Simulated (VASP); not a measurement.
# ScAu2 (I4/mmm) in VASP: notebook, part 2 of 2

VASP 6.6.1.

### Step 3. Single point, PBEsol

This run uses another cell than the first one, of 15.66 Å³/atom.

Contents of INCAR:

```
SYSTEM = ScAu2
ALGO = Normal
EDIFF = 1E-6
ENCUT = 520
GGA = PS
ISIF = 2
ISMEAR = 0
LASPH = .True.
LCHARG = .True.
LELF = .True.
LREAL = .False.
LVHAR = .True.
LWAVE = .False.
NBANDS = 24
NELM = 100
PREC = Accurate
SIGMA = 0.1
```

Contents of KPOINTS:

```
k-points
0
Gamma
  16 16 16
  0 0 0
```

Contents of POSCAR:

```
ScAu2
1.0
   -1.6715449505      1.6715449505      4.2039299180
    1.6715449505     -1.6715449505      4.2039299180
    1.6715449505      1.6715449505     -4.2039299180
Sc Au
1 2
Direct
    0.0000000000      0.0000000000      0.0000000000
    0.6638503604      0.6638503604      0.0000000000
    0.3361496396      0.3361496396      0.0000000000
```

Potentials or basis: VASP PAW PBE potentials, release 64 (Sc_sv, Au).

Command:

```
$ cat potpaw_PBE.64/Sc_sv/POTCAR potpaw_PBE.64/Au/POTCAR > POTCAR
$ mpirun -np 1 vasp_std > vasp.out
```

OUTCAR:

```text
SYSTEM = ScAu2
   EDIFF = 1E-6
   ENCUT = 520
   GGA = PS
   ISIF = 2
   ISMEAR = 0
   LASPH = .True.
   LREAL = .False.
   NELM = 100
   PREC = Accurate

 ion  position               nearest neighbor table
   1  0.000  0.000  0.000-   2 2.74   2 2.74   2 2.74   3 2.74   2 2.74   3 2.74   3 2.74   3 2.74
                             2 2.83   3 2.83
   2  0.664  0.664  0.000-   1 2.74   1 2.74   1 2.74   1 2.74   3 2.76   3 2.77   3 2.77   3 2.77
                             3 2.77   1 2.83
   3  0.336  0.336  0.000-   1 2.74   1 2.74   1 2.74   1 2.74   2 2.76   2 2.77   2 2.77   2 2.77
                             2 2.77   1 2.83

  LATTYP: Found a body centered tetragonal cell.
 ALAT       =     3.3430899010
 C/A-ratio  =     2.5149966304

  Lattice vectors:

 A1 = (  -1.6715449505,   1.6715449505,   4.2039299180)
 A2 = (   1.6715449505,  -1.6715449505,   4.2039299180)
 A3 = (   1.6715449505,   1.6715449505,  -4.2039299180)

Analysis of symmetry for initial positions (statically):
=====================================================================
 Subroutine PRICEL returns:
 Original cell was already a primitive cell.

 Routine SETGRP: Setting up the symmetry group for a
 body centered tetragonal supercell.

 Subroutine GETGRP returns: Found 16 space group operations
 (whereof 16 operations were pure point group operations)
 out of a pool of 16 trial point group operations.

The static configuration has the point symmetry D_4h.

Analysis of symmetry for dynamics (positions and initial velocities):
=====================================================================
 Subroutine PRICEL returns:
 Original cell was already a primitive cell.

 Routine SETGRP: Setting up the symmetry group for a
 body centered tetragonal supercell.

 Subroutine GETGRP returns: Found 16 space group operations
 (whereof 16 operations were pure point group operations)
 out of a pool of 16 trial point group operations.

The dynamic configuration has the point symmetry D_4h.

 Subroutine INISYM returns: Found 16 space group operations
 (whereof 16 operations are pure point group operations),
 and found     1 'primitive' translations

----------------------------------------------------------------------------------------

                                     Primitive cell

  volume of cell :      46.9842

  direct lattice vectors                    reciprocal lattice vectors
    -1.671544950  1.671544950  4.203929918     0.000000000  0.299124472  0.118936331
     1.671544950 -1.671544950  4.203929918     0.299124472  0.000000000  0.118936331
     1.671544950  1.671544950 -4.203929918     0.299124472  0.299124472  0.000000000

  length of vectors
     4.822981630  4.822981630  4.822981630     0.321902625  0.321902625  0.423025885

  position of ions in fractional coordinates (direct lattice)
     0.000000000  0.000000000  0.000000000
     0.663850360  0.663850360  0.000000000
     0.336149640  0.336149640  0.000000000

  ion indices of the primitive-cell ions
   primitive index   ion index
                 1           1
                 2           2
                 3           3

----------------------------------------------------------------------------------------

 KPOINTS: k-points

Automatic generation of k-mesh.
 Grid dimensions read from file:
 generate k-points for:   16   16   16

 Generating k-lattice:

  Cartesian coordinates                     Fractional coordinates (reciprocal lattice)
     0.000000000  0.018695279  0.007433521     0.062500000 -0.000000000  0.000000000
     0.018695279  0.000000000  0.007433521    -0.000000000  0.062500000  0.000000000
     0.018695279  0.018695279  0.000000000     0.000000000  0.000000000  0.062500000

  Length of vectors
     0.020118914  0.020118914  0.026439118

  Shift w.r.t. Gamma in fractional coordinates (k-lattice)
     0.000000000  0.000000000  0.000000000

 Subroutine IBZKPT returns following result:
 ===========================================

 Found    349 irreducible k-points:

 Following reciprocal coordinates:
            Coordinates               Weight
  0.000000  0.000000  0.000000      1.000000
  0.062500 -0.000000  0.000000      8.000000
  0.125000 -0.000000  0.000000      8.000000
  0.187500 -0.000000  0.000000      8.000000
  0.250000 -0.000000  0.000000      8.000000
  0.312500  0.000000  0.000000      8.000000
[... 16 lines left out ...]
 -0.125000  0.062500 -0.000000     16.000000
 -0.062500  0.062500  0.000000      4.000000
 [... further k-points ...]
   k-points           NKPTS =    349   k-points in BZ     NKDIM =    349   number of bands    NBANDS=     24
   number of dos      NEDOS =    301   number of ions     NIONS =      3
   total plane-waves  NPLWV =  46656
   dimension x,y,z NGX =    36 NGY =   36 NGZ =   36
   dimension x,y,z NGXF=    72 NGYF=   72 NGZF=   72
   ions per type =               1   2
   NGX,Y,Z   is equivalent  to a cutoff of  12.41, 12.41, 12.41 a.u.
   NGXF,Y,Z  is equivalent  to a cutoff of  24.82, 24.82, 24.82 a.u.
 SYSTEM =  ScAu2
   PREC   = accura    normal or accurate (medium, high low for compatibility)
   ISTART =      0    job   : 0-new  1-cont  2-samecut
   ICHARG =      2    charge: 1-file 2-atom 10-const
   ISPIN  =      1    spin polarized calculation?
   LNONCOLLINEAR =      F non collinear calculations
   LSORBIT =      F    spin-orbit coupling
   LASPH  =      T    aspherical Exc in radial PAW
   ENCUT  =  520.0 eV  38.22 Ry    6.18 a.u.   8.97  8.97  8.97*2*pi/ulx,y,z
   NELM   =    100;   NELMIN=  2; NELMDL= -5     # of ELM steps
   EDIFF  = 0.1E-05   stopping-criterion for ELM
   LREAL  =      F    real-space projection
   EDIFFG = 0.1E-04   stopping-criterion for IOM
   NSW    =      0    number of steps for IOM
   IBRION =     -1    ionic relax: 0-MD 1-quasi-New 2-CG
   NFREE  =      0    steps in history (QN), initial steepest desc. (CG)
   ISIF   =      2    stress and relaxation
   ISYM   =      2    0-nonsym 1-usesym 2-fastsym
   POTIM  = 0.5000    time-step for ionic-motion
   TEBEG  =    0.0;   TEEND  =   0.0 temperature during run
   PSTRESS=    0.0 pullay stress
   NELECT =      33.0000    total number of electrons
   NUPDOWN=      -1.0000    fix difference up-down
   EMIN   =  10.00;   EMAX   =-10.00  energy-range for DOS
   EFERMI =   0.00;   METHOD = LEGACY
   ISMEAR =     0;   SIGMA  =   0.10  broadening in eV -4-tet -1-fermi 0-gaus
   EFERMI_NEDOS =   21; number of points for ismear=-14 and -15
   IALGO  =     38    algorithm
   IMIX   =      4    mixing-type and parameters
     AMIX     =   0.40;   BMIX     =  1.00
     AMIX_MAG =   1.60;   BMIX_MAG =  1.00
  volume/ion in A,a.u.               =      15.66       105.69
  Fermi-wavevector in a.u.,A,eV,Ry     =   1.455221  2.749969 28.812624  2.117668
  Thomas-Fermi vector in A             =   2.572281
   LORBIT       =      0    0 simple, 1 ext, 2 COOP (PROOUT), +10 PAW based schemes
   GGA     = PS    functional components
   LHFCALC =     F    Hartree Fock is set to
   AEXX    =    0.0000 exact exchange contribution
   IVDW    =     0    specifies the selected vdW correction
   LEPSILON=     F    determine dielectric tensor
   LRPA    =     F    only Hartree local field effects (RPA)
 non-spin polarized calculation
 Gauss-broadening in eV      SIGMA  =   0.10
  energy-cutoff  :      520.00
  volume of cell :       46.98
 maximum number of plane-waves:      1282
   NGX = 17   NGY = 17   NGZ = 17

 number of electron      33.0000002 magnetization

 Free energy of the ion-electron system (eV)
  ---------------------------------------------------
  ext. energy  EPLUGINS =         0.00000000
  ---------------------------------------------------
  free energy    TOTEN  =       -16.55636961 eV

  energy without entropy =      -16.55118485  energy(sigma->0) =      -16.55377723

 E-fermi :   9.7458     XC(G=0): -12.9438

 val. band max:        9.7442828605   @ k =  -0.2500   0.2500   0.0625
 cond. band min:       9.7586545293   @ k =  -0.1250   0.2500   0.0625
 fundamental gap:      0.0143716688
 Fermi energy:         9.7458325847

 k-point     1 :       0.0000    0.0000    0.0000
  band No.  band energies     occupation
      1     -39.2643      2.00000
      2     -18.0746      2.00000
      3     -17.9830      2.00000
      4     -17.9830      2.00000
      5      -0.1110      2.00000
      6       2.8770      2.00000
[... 16 lines left out ...]
     23      20.6368      0.00000
     24      20.6368      0.00000
[... 598 lines left out ...]
      2     -18.0724      2.00000
      3     -17.9912      2.00000
      4     -17.9899      2.00000
      5       0.0253      2.00000
      6       2.9195      2.00000
[... 16 lines left out ...]
     23      19.1763      0.00000
     24      20.2484      0.00000

 [... further k-points ...]
[... 5 lines left out ...]
  --------------------------------------------------------------------------------------
  -------------------------------------------------------------------------------------
  Total        7.3010176      7.3010176      7.3253202      0.0000000     -0.0000000      0.0000000
  in kB      248.9673512    248.9673512    249.7960795      0.0000000     -0.0000000      0.0000000
  external PRESSURE =     249.2435940 kB  Pullay stress =       0.0000000 kB

 VOLUME and BASIS-vectors are now :
 -----------------------------------------------------------------------------
  energy-cutoff  :      520.00
  volume of cell :       46.98
      direct lattice vectors                 reciprocal lattice vectors
    -1.671544950  1.671544950  4.203929918     0.000000000  0.299124472  0.118936331
     1.671544950 -1.671544950  4.203929918     0.299124472  0.000000000  0.118936331
     1.671544950  1.671544950 -4.203929918     0.299124472  0.299124472  0.000000000

 POSITION                                       TOTAL-FORCE (eV/Angst)
 -----------------------------------------------------------------------------------
      0.00000      0.00000      0.00000         0.000000      0.000000      0.000000
      0.00000      0.00000      5.58156        -0.000000     -0.000000      0.007944
      0.00000      0.00000      2.82630        -0.000000     -0.000000     -0.007944
 -----------------------------------------------------------------------------------
    total drift:                               -0.000000      0.000000      0.000000

  FREE ENERGIE OF THE ION-ELECTRON SYSTEM (eV)
  ---------------------------------------------------
  free  energy   TOTEN  =       -16.5563696142 eV

  energy  without entropy=      -16.5511848515  energy(sigma->0) =      -16.55377723
```

OSZICAR:

```text
N       E                     dE             d eps       ncg     rms          rms(c)
DAV:   1     0.286311147936E+03    0.28631E+03   -0.15067E+04 16824   0.145E+03
DAV:   2    -0.360278712977E+01   -0.28991E+03   -0.27151E+03 17144   0.405E+02
DAV:   3    -0.181069962692E+02   -0.14504E+02   -0.13392E+02 22360   0.923E+01
DAV:   4    -0.183994638680E+02   -0.29247E+00   -0.29188E+00 20560   0.132E+01
DAV:   5    -0.184056287965E+02   -0.61649E-02   -0.61647E-02 22936   0.175E+00    0.167E+01
DAV:   6    -0.168100341159E+02    0.15956E+01   -0.35566E+00 19176   0.155E+01    0.815E+00
DAV:   7    -0.165877537716E+02    0.22228E+00   -0.66072E-01 22904   0.101E+01    0.306E+00
DAV:   8    -0.165621363826E+02    0.25617E-01   -0.52981E-02 24632   0.235E+00    0.169E+00
DAV:   9    -0.165565941172E+02    0.55423E-02   -0.76117E-03 19400   0.760E-01    0.289E-01
DAV:  10    -0.165563668994E+02    0.22722E-03   -0.27460E-04 21888   0.155E-01    0.290E-02
DAV:  11    -0.165563693010E+02   -0.24015E-05   -0.21669E-05 24456   0.403E-02    0.620E-03
DAV:  12    -0.165563696142E+02   -0.31323E-06   -0.94574E-07 12504   0.635E-03
   1 F= -.16556370E+02 E0= -.16553777E+02  d E =-.518476E-02
```

stdout:

```text
POSCAR found type information on POSCAR ScAu
 POSCAR found :  2 types and       3 ions
 scaLAPACK will be used
 -----------------------------------------------------------------------------
|                                                                             |
|                                                                             |
|     You enforced a specific xc type in the INCAR file but a different       |
|     I HOPE YOU KNOW WHAT YOU ARE DOING!                                     |
|                                                                             |
 -----------------------------------------------------------------------------

 LDA part: xc-table for (Slater+PW92), standard interpolation
 POSCAR, INCAR and KPOINTS ok, starting setup
 FFT: planning ... GRIDC
 FFT: planning ... GRID_SOFT
 FFT: planning ... GRID
 WAVECAR not read
 entering main loop
```

Run time: 2.8 min. Hardware: 1 thread of Intel Xeon 6975P-C (Granite Rapids), shared host; peak memory 0.48 GiB.

Results:

```
Free energy            : -16.5564 eV
Pressure               : 24.9 GPa
Largest force          : 0.008 eV/Å
Band gap on the k mesh : zero (an odd number of electrons rules out a gap without spin polarisation)
```

Forces in eV/Å, atoms in the order of the input:
```
Sc   0.000  0.000  0.000
Au   0.000  0.000  0.008
Au   0.000  0.000 -0.008
```

Stress tensor (GPa, compression positive):
```
24.90  0.00  0.00
 0.00 24.90  0.00
 0.00  0.00 24.98
```

Caveat: the cell stands under pressure; the PAW data sets were made with another functional, which shifts forces and pressure a little; spin-orbit coupling is left out, which moves the levels of the heavy elements.

The gap in the log of VASP goes by the Fermi energy; the results here count the filled bands.